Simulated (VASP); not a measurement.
# YZr15O32 (a cell with a defect) in VASP: electric field gradients with PBEsol

Aim: the electric field gradients of YZr15O32 (a cell with a defect) with PBEsol.

Everything below comes from runs of VASP 6.6.1. Logs are shortened: lines on timing, memory, paths and dates and some standing lists are left out, and cuts for length are marked.

### 1 The structure

The cell holds a defect, 48 atoms: a = 8.880 Å, b = 8.880 Å, c = 8.880 Å, α = 107.40°, β = 110.68°, γ = 110.36°.

The cell was built by a generator and needn't be a form met in nature.

### 2 Electric field gradients, PBEsol, collinear spin, twin_end start

INCAR

```
SYSTEM = YZr15O32
  PREC = Accurate
  ENCUT = 520
  EDIFF = 1E-8
  ISMEAR = -1
  SIGMA = 0.01
  LREAL = Auto
  LASPH = .True.
  NELM = 150
  ALGO = Normal
  ISIF = 2
  LWAVE = .False.
  LCHARG = .False.
  ISPIN = 2
  MAGMOM = 0 0 0 0 0 0 0 0 0 0 0 0 0 0 0 0 0.01 0.01 0.01 0.01 0.07 0.07 0.06 0.06 0.06 0.07 0.05 0.06 0.01 0.01 0.01 0.02 0.07 0.07 0.06 0.05 0.01 0.01 0.01 0.01 0.05 0.05 0.05 0.05 0.01 0.01 0.01 0.01
  LORBIT = 11
  NUPDOWN = 1.0
  LMAXMIX = 4
  GGA = PS
  LEFG = .True.
  NBANDS = 226
  NCORE = 4
```

KPOINTS

```
regular mesh
0
Gamma
  1 1 1
  0 0 0
```

POSCAR

```
YZr15O32
1.0
   -5.2568723191      5.0500747996      5.0705547137
    5.2568723191     -5.0500747996      5.0705547137
    5.2568723191      5.0500747996     -5.0705547137
Zr Y O
15 1 32
Direct
    0.2352889318      0.3886828637      0.8794525051
    0.2387378799      0.8909399079      0.3818765009
    0.7421277208      0.3915359373      0.3816484529
    0.7374165129      0.8884777930      0.8787585921
    0.0072579801      0.1404266029      0.3989872018
    0.0075410815      0.6404215767      0.8996854234
    0.5080601158      0.1409671620      0.8998207440
    0.2585164668      0.1082626563      0.1187849593
    0.2590215813      0.6076922168      0.6186949634
    0.7572723792      0.1080526920      0.6164247061
    0.7586871354      0.6087014731      0.1189980310
    0.4893023709      0.3596395408      0.5995793951
    0.4893344198      0.8593539625      0.0980233327
    0.9878476757      0.3564800218      0.0968969924
    0.9898008106      0.8588490913      0.6001825398
    0.5073402710      0.6388884815      0.3947378991
    0.4832428263      0.3575618247      0.3470512708
    0.4779832447      0.8673252103      0.8454470292
    0.9726056432      0.3656033627      0.8397728658
    0.9810885451      0.8684427345      0.3465976801
    0.2515421646      0.4742315560      0.1323198584
    0.2678944748      0.9888266377      0.6496638959
    0.7686018733      0.4880969735      0.6495399085
    0.7679865097      0.9852807732      0.1464727274
    0.3362364426      0.2358937384      0.9663297110
    0.3254615444      0.7352735621      0.4667874559
    0.8413456973      0.2406478459      0.4683286266
    0.8396764407      0.7387638502      0.9690200655
    0.0191763280      0.1169286693      0.6349014845
    0.0166019137      0.6152759267      0.1334332433
    0.5192506740      0.1153592219      0.1330937405
    0.5214397239      0.6181151594      0.6477695144
    0.0185591217      0.1191042204      0.0352305544
    0.0216056347      0.6220114546      0.5404555444
    0.5173159129      0.1203626380      0.5366802866
    0.5174483721      0.6189456355      0.0374853826
    0.2666442986      0.3813139888      0.6507087473
    0.2693769594      0.8843274103      0.1540122181
    0.7677359161      0.3824630209      0.1512288068
    0.7762107354      0.8901495700      0.6586729629
    0.0849860384      0.3705266067      0.3498919740
    0.0884513987      0.8711032805      0.8520644306
    0.5867897121      0.3723240653      0.8517919904
    0.5953453413      0.8865538134      0.3511375222
    0.2294255465      0.1352377412      0.3639321667
    0.2302108492      0.6326447614      0.8648571354
    0.7291182472      0.1325274446      0.8638097242
    0.7414705132      0.6333475900      0.3640036278
```

Potentials or basis: VASP PAW PBE potentials, release 64 (Zr_sv, Y_sv, O).

Started as:

```sh
$ cat potpaw_PBE.64/Zr_sv/POTCAR potpaw_PBE.64/Y_sv/POTCAR potpaw_PBE.64/O/POTCAR > POTCAR
$ mpirun -np 4 vasp_std > vasp.out
```

OUTCAR:

```text
SYSTEM = YZr15O32
   PREC = Accurate
   ENCUT = 520
   EDIFF = 1E-8
   ISMEAR = -1
   LREAL = Auto
   LASPH = .True.
   NELM = 150
   ISIF = 2
   ISPIN = 2
   LORBIT = 11
   NUPDOWN = 1.0
   GGA = PS

 ion  position               nearest neighbor table
   1  0.235  0.389  0.879-  25 2.05  21 2.08  37 2.13  19 2.16  36 2.16  29 2.22  46 2.22  14 3.40
                            13 3.44  10 3.44   9 3.46   6 3.50   5 3.51   8 3.74  16 3.75  11 3.76
   2  0.239  0.891  0.382-  26 2.01  38 2.12  20 2.12  35 2.14  22 2.16  45 2.25  30 2.26  15 3.41
                            12 3.42  11 3.46   8 3.46   5 3.51   6 3.52  10 3.73   9 3.74   7 3.77
   3  0.742  0.392  0.382-  27 2.03  17 2.11  39 2.12  34 2.15  23 2.17  48 2.20  31 2.26  15 3.41
                            12 3.44  11 3.45   8 3.48   7 3.52  16 3.52   9 3.72  10 3.73   5 3.76
   4  0.737  0.888  0.879-  28 2.05  40 2.10  18 2.15  24 2.15  33 2.16  32 2.17  47 2.24  13 3.41
                            14 3.42   9 3.44  10 3.47   7 3.52  16 3.54  11 3.74   8 3.75   6 3.77
   5  0.007  0.140  0.399-  24 2.05  45 2.12  29 2.14  27 2.14  41 2.15  37 2.23  20 2.23   9 3.41
                            10 3.41  12 3.47  15 3.47   1 3.51   2 3.51  13 3.72  14 3.73   3 3.76
   6  0.008  0.640  0.900-  23 2.04  46 2.13  30 2.13  28 2.14  42 2.14  19 2.22  38 2.25   8 3.42
                            11 3.42  14 3.46  13 3.47   1 3.50   2 3.52  15 3.72  12 3.73   3 3.77
   7  0.508  0.141  0.900-  22 2.04  47 2.12  31 2.12  25 2.15  43 2.15  39 2.23  18 2.23  11 3.42
                             8 3.42  13 3.45  14 3.45   3 3.52   4 3.52  15 3.73  12 3.73   2 3.77
   8  0.259  0.108  0.119-  33 2.04  17 2.09  38 2.13  42 2.15  25 2.15  45 2.23  31 2.25   6 3.42
                             7 3.42   2 3.46   3 3.48  13 3.51  12 3.51   1 3.74   4 3.75  15 3.78
   9  0.259  0.608  0.619-  34 2.04  26 2.11  18 2.12  37 2.13  41 2.16  32 2.22  46 2.24   5 3.41
[... 33 lines left out ...]
  35  0.517  0.120  0.537-  10 2.05   2 2.14  12 2.16
  36  0.517  0.619  0.037-  11 2.05   1 2.16  13 2.17  16 3.16
  37  0.267  0.381  0.651-   1 2.13   9 2.13   5 2.23  12 2.24
  38  0.269  0.884  0.154-   2 2.12   8 2.13  13 2.24   6 2.25
  39  0.768  0.382  0.151-   3 2.12  11 2.14   7 2.23  14 2.24
  40  0.776  0.890  0.659-   4 2.10  10 2.13  15 2.22  16 2.32
  41  0.085  0.371  0.350-  14 2.05   5 2.15   9 2.16
  42  0.088  0.871  0.852-  15 2.05   6 2.14   8 2.15
  43  0.587  0.372  0.852-  12 2.05  11 2.14   7 2.15
  44  0.595  0.887  0.351-  13 2.00  10 2.09  16 2.26
  45  0.229  0.135  0.364-   5 2.12  12 2.14   8 2.23   2 2.25
  46  0.230  0.633  0.865-   6 2.13  13 2.13   1 2.22   9 2.24
  47  0.729  0.133  0.864-   7 2.12  14 2.13   4 2.24  10 2.25
  48  0.741  0.633  0.364-  15 2.10  11 2.19   3 2.20  16 2.21

  LATTYP: Found a body centered orthorhombic cell.
 ALAT       =    10.1001495992
 B/A-ratio  =     1.0040553685
 C/A-ratio  =     1.0409493973

  Lattice vectors:

 A1 = (  -5.2568723191,  -5.0500747996,  -5.0705547137)
 A2 = (  -5.2568723191,   5.0500747996,   5.0705547137)
 A3 = (   5.2568723191,   5.0500747996,  -5.0705547137)

Analysis of symmetry for initial positions (statically):
=====================================================================
 Subroutine PRICEL returns:
 Original cell was already a primitive cell.

 Routine SETGRP: Setting up the symmetry group for a
 body centered orthorhombic supercell.

 Subroutine GETGRP returns: Found  1 space group operations
 (whereof  1 operations were pure point group operations)
 out of a pool of  8 trial point group operations.

The static configuration has the point symmetry C_1 .

Analysis of symmetry for dynamics (positions and initial velocities):
=====================================================================
 Subroutine PRICEL returns:
 Original cell was already a primitive cell.

 Routine SETGRP: Setting up the symmetry group for a
 body centered orthorhombic supercell.

 Subroutine GETGRP returns: Found  1 space group operations
 (whereof  1 operations were pure point group operations)
 out of a pool of  8 trial point group operations.

[... 235 lines left out ...]
 fundamental gap:      0.1273387540
 Fermi energy:         6.3268285594

 spin component 1

 k-point     1 :       0.0000    0.0000    0.0000
  band No.  band energies     occupation
      1     -41.2173      1.00000
      2     -41.2008      1.00000
      3     -41.1920      1.00000
      4     -41.1774      1.00000
      5     -41.1702      1.00000
      6     -41.1566      1.00000
[... 195 lines left out ...]
    202      10.6942      0.00000
    203      10.7339      0.00000
 Fermi energy:         6.1220570719

 spin component 2

 k-point     1 :       0.0000    0.0000    0.0000
  band No.  band energies     occupation
      1     -41.2204      1.00000
      2     -41.2037      1.00000
      3     -41.1950      1.00000
      4     -41.1804      1.00000
      5     -41.1733      1.00000
      6     -41.1596      1.00000
[... 195 lines left out ...]
    202      10.6957      0.00000
    203      10.7363      0.00000
 [bands above 203 left out]

------------------------ aborting loop because EDIFF is reached ----------------------------------------

  FORCE on cell =-STRESS in cart. coord.  units (eV):
  Direction    XX          YY          ZZ          XY          YZ          ZX
  --------------------------------------------------------------------------------------
  -------------------------------------------------------------------------------------
  Total        8.5532733      9.8995378     11.3520160     -0.0579484      1.3351237      0.4678574
  in kB       25.4508461     29.4567477     33.7786953     -0.1724294      3.9727514      1.3921414
  external PRESSURE =      29.5620964 kB  Pullay stress =       0.0000000 kB

 VOLUME and BASIS-vectors are now :
 -----------------------------------------------------------------------------
  energy-cutoff  :      520.00
  volume of cell :      538.44
      direct lattice vectors                 reciprocal lattice vectors
    -5.256872319  5.050074800  5.070554714     0.000000000  0.099008434  0.098608541
     5.256872319 -5.050074800  5.070554714     0.095113590  0.000000000  0.098608541
     5.256872319  5.050074800 -5.070554714     0.095113590  0.099008434  0.000000000

 POSITION                                       TOTAL-FORCE (eV/Angst)
 -----------------------------------------------------------------------------------
      5.42954      3.66665     -1.29543        -0.016486     -0.019662      0.011520
      5.43602     -1.36516      3.79177        -0.001989     -0.028864      0.012869
      0.16326      3.69787      3.81313        -0.001371     -0.019883      0.001910
      5.41363      3.67493      3.78839         0.001027     -0.007896      0.000374
      2.79748      1.34240     -1.27424        -0.011101      0.012730      0.003959
      8.05650      1.34738     -1.27637        -0.000845      0.019895      0.008370
[... 40 lines left out ...]
      1.40474      7.37513     -0.01097        -0.016686     -0.010655      0.002004
      1.34513      2.38427      5.12539        -0.000592     -0.022028     -0.018000
 -----------------------------------------------------------------------------------
    total drift:                               -0.003257      0.008657     -0.013376

  FREE ENERGIE OF THE ION-ELECTRON SYSTEM (eV)
  ---------------------------------------------------
  free  energy   TOTEN  =      -476.1404655123 eV

  energy  without entropy=     -476.1402128755  energy(sigma->0) =     -476.14033919

 Electric field gradients (V/A^2)
---------------------------------------------------------------------
 ion       V_xx      V_yy      V_zz      V_xy      V_xz      V_yz
---------------------------------------------------------------------
   1     -21.161   -22.696    43.858   -21.516    17.791    31.255
   2      12.245   -37.952    25.707     7.873     7.976    29.337
   3      13.281   -39.354    26.072    16.448     7.521    22.070
   4      -5.445   -20.341    25.786   -13.794    -1.359    14.081
   5      -4.654   -30.299    34.953     3.427     6.238   -20.622
   6      -1.170   -28.820    29.991     2.681     4.536   -14.902
[... 40 lines left out ...]
  47       3.806     6.953   -10.759    12.251    -4.107    -5.260
  48       1.146     5.646    -6.792    19.372     4.833   -11.056
---------------------------------------------------------------------

 Electric field gradients after diagonalization (V/A^2)
 (convention: |V_zz| > |V_xx| > |V_yy|)
----------------------------------------------------------------------
 ion       V_xx      V_yy      V_zz     asymmetry (V_yy - V_xx)/ V_zz
----------------------------------------------------------------------
   1     -55.817    -1.466    57.283       0.949
   2      40.892     8.841   -49.733       0.644
   3      38.947    10.174   -49.121       0.586
   4      30.516     0.429   -30.945       0.972
   5     -37.058    -4.420    41.478       0.787
   6     -32.807    -1.155    33.962       0.932
[... 40 lines left out ...]
  47     -12.267    -6.945    19.212       0.277
  48     -23.529    -0.291    23.820       0.976
----------------------------------------------------------------------

           NMR quadrupolar parameters

 Cq : quadrupolar parameter    Cq=e*Q*V_zz/h
 eta: asymmetry parameters     (V_yy - V_xx)/ V_zz
 Q  : nuclear electric quadrupole moment in mb (millibarn)
----------------------------------------------------------------------
 ion       Cq(MHz)       eta       Q (mb)
----------------------------------------------------------------------
   1       0.139       0.949       1.000
   2      -0.120       0.644       1.000
   3      -0.119       0.586       1.000
   4      -0.075       0.972       1.000
   5       0.100       0.787       1.000
   6       0.082       0.932       1.000
[... 40 lines left out ...]
  47       0.046       0.277       1.000
  48       0.058       0.976       1.000
----------------------------------------------------------------------

 total charge

# of ion       s       p       d       f       tot
--------------------------------------------------
    1        2.188   6.063   1.427   0.000   9.678
    2        2.188   6.061   1.440   0.000   9.689
    3        2.188   6.062   1.431   0.000   9.681
    4        2.187   6.062   1.427   0.000   9.676
    5        2.186   6.061   1.421   0.000   9.669
    6        2.187   6.060   1.425   0.000   9.672
[... 40 lines left out ...]
   47        1.559   3.526   0.000   0.000   5.084
   48        1.560   3.535   0.000   0.000   5.095
--------------------------------------------------
tot         84.957 209.892  22.582   0.194 317.624

 magnetization (x)

# of ion       s       p       d       f       tot
--------------------------------------------------
    1       -0.000   0.000  -0.006   0.000  -0.006
    2       -0.000   0.000  -0.006   0.000  -0.006
    3       -0.000   0.000  -0.005   0.000  -0.005
    4       -0.000  -0.000  -0.005   0.000  -0.006
    5       -0.000   0.000  -0.005   0.000  -0.005
    6       -0.000   0.000  -0.005   0.000  -0.005
[... 40 lines left out ...]
   47        0.000   0.007   0.000   0.000   0.007
   48        0.000   0.010   0.000   0.000   0.010
--------------------------------------------------
tot          0.007   0.911  -0.083   0.000   0.835
```

Wall time 4.7 min (4 MPI ranks of Intel Xeon Platinum 8375C at 2.90GHz (Ice Lake), shared host); peak memory 0.38 GiB.

Results:

```
Free energy                                           : -476.1405 eV
Pressure                                              : 3.0 GPa
Largest force                                         : 0.047 eV/Å
Net moment                                            : 1.00 μB per cell
Site moments                                          : Zr -0.01; Y -0.00; O +0.01, +0.06, +0.05, +0.04 μB
Valence electrons inside the program's atomic spheres : Zr 9.68, 9.69, 9.67; Y 10.11; O 5.09, 5.08, 5.06, 5.05, 5.07
```

Forces on the atoms (eV/Å):
```
Zr  -0.016 -0.020  0.012
Zr  -0.002 -0.029  0.013
Zr  -0.001 -0.020  0.002
Zr   0.001 -0.008  0.000
Zr  -0.011  0.013  0.004
Zr  -0.001  0.020  0.008
Zr  -0.007  0.009  0.005
Zr   0.003  0.015  0.000
Zr  -0.004  0.018 -0.001
Zr   0.001  0.015 -0.006
Zr   0.006  0.007  0.009
Zr  -0.001 -0.018  0.000
Zr  -0.006 -0.018  0.000
Zr   0.013 -0.013 -0.012
Zr   0.006 -0.012  0.010
Y    0.003 -0.002  0.004
O    0.023 -0.012  0.010
O    0.009 -0.011  0.004
O    0.018 -0.005  0.008
O    0.014 -0.009 -0.002
O    0.010  0.028  0.015
O   -0.009 -0.017 -0.005
O   -0.015 -0.019 -0.008
O   -0.009 -0.016 -0.003
O   -0.002  0.017 -0.005
O   -0.027  0.034 -0.005
O    0.001  0.022 -0.008
O   -0.001  0.015 -0.003
O    0.013  0.007  0.000
O    0.011  0.012  0.002
O    0.019  0.008  0.004
O    0.002 -0.006  0.015
O    0.006 -0.016 -0.005
O    0.010 -0.016 -0.004
O    0.008 -0.013 -0.001
O    0.004 -0.015 -0.006
O   -0.010  0.009  0.003
O   -0.010  0.009  0.003
O   -0.009  0.007  0.003
O   -0.021 -0.001 -0.007
O    0.012  0.012 -0.002
O    0.011  0.014 -0.002
O    0.010  0.018 -0.005
O   -0.001  0.037 -0.030
O   -0.015 -0.007  0.000
O   -0.016 -0.010  0.001
O   -0.017 -0.011  0.002
O   -0.001 -0.022 -0.018
```

Stress tensor (GPa, compression positive):
```
 2.55 -0.02  0.14
-0.02  2.95  0.40
 0.14  0.40  3.38
```

Electric field gradients, principal values (V/Å²):
| atom | Vxx | Vyy | Vzz |
| --- | --- | --- | --- |
| 1 Zr | -1.466 | -55.817 | 57.283 |
| 2 Zr | 8.841 | 40.892 | -49.733 |
| 3 Zr | 10.174 | 38.947 | -49.121 |
| 4 Zr | 0.429 | 30.516 | -30.945 |
| 5 Zr | -4.420 | -37.058 | 41.478 |
| 6 Zr | -1.155 | -32.807 | 33.962 |
| 7 Zr | 1.186 | 39.791 | -40.976 |
| 8 Zr | 4.920 | 46.025 | -50.944 |
| 9 Zr | 8.215 | 33.484 | -41.699 |
| 10 Zr | -5.039 | -57.708 | 62.747 |
| 11 Zr | -3.752 | -30.631 | 34.383 |
| 12 Zr | -15.493 | -26.707 | 42.201 |
| 13 Zr | -0.595 | -53.599 | 54.194 |
| 14 Zr | 10.607 | 17.823 | -28.431 |
| 15 Zr | -5.203 | -29.937 | 35.140 |
| 16 Y | 0.793 | 39.101 | -39.893 |
| 17 O | -0.103 | -12.675 | 12.779 |
| 18 O | -9.028 | -11.998 | 21.026 |
| 19 O | -8.769 | -14.868 | 23.638 |
| 20 O | -7.724 | -13.267 | 20.991 |
| 21 O | 1.806 | 20.985 | -22.791 |
| 22 O | -2.901 | -11.423 | 14.324 |
| 23 O | -4.586 | -10.751 | 15.337 |
| 24 O | -6.171 | -9.794 | 15.965 |
| 25 O | -3.893 | -10.200 | 14.093 |
| 26 O | 0.426 | 14.811 | -15.237 |
| 27 O | -4.006 | -12.900 | 16.906 |
| 28 O | -3.540 | -11.625 | 15.165 |
| 29 O | -8.001 | -11.639 | 19.640 |
| 30 O | -8.748 | -12.005 | 20.753 |
| 31 O | -7.792 | -11.514 | 19.306 |
| 32 O | -1.792 | -19.165 | 20.957 |
| 33 O | -6.638 | -7.937 | 14.575 |
| 34 O | -3.451 | -12.766 | 16.217 |
| 35 O | -7.229 | -9.072 | 16.301 |
| 36 O | -7.150 | -9.075 | 16.225 |
| 37 O | -7.611 | -12.770 | 20.381 |
| 38 O | -7.924 | -10.577 | 18.501 |
| 39 O | -8.437 | -10.626 | 19.062 |
| 40 O | -2.649 | -19.345 | 21.994 |
| 41 O | -5.818 | -9.459 | 15.276 |
| 42 O | -5.644 | -10.410 | 16.054 |
| 43 O | -6.271 | -9.565 | 15.836 |
| 44 O | -0.234 | -16.232 | 16.466 |
| 45 O | -8.817 | -12.036 | 20.853 |
| 46 O | -6.684 | -12.207 | 18.891 |
| 47 O | -6.945 | -12.267 | 19.212 |
| 48 O | -0.291 | -23.529 | 23.820 |

Caveat: the PAW data sets were made with another functional, which shifts forces and pressure a little; the total moment is fixed, so each spin has its own Fermi level.
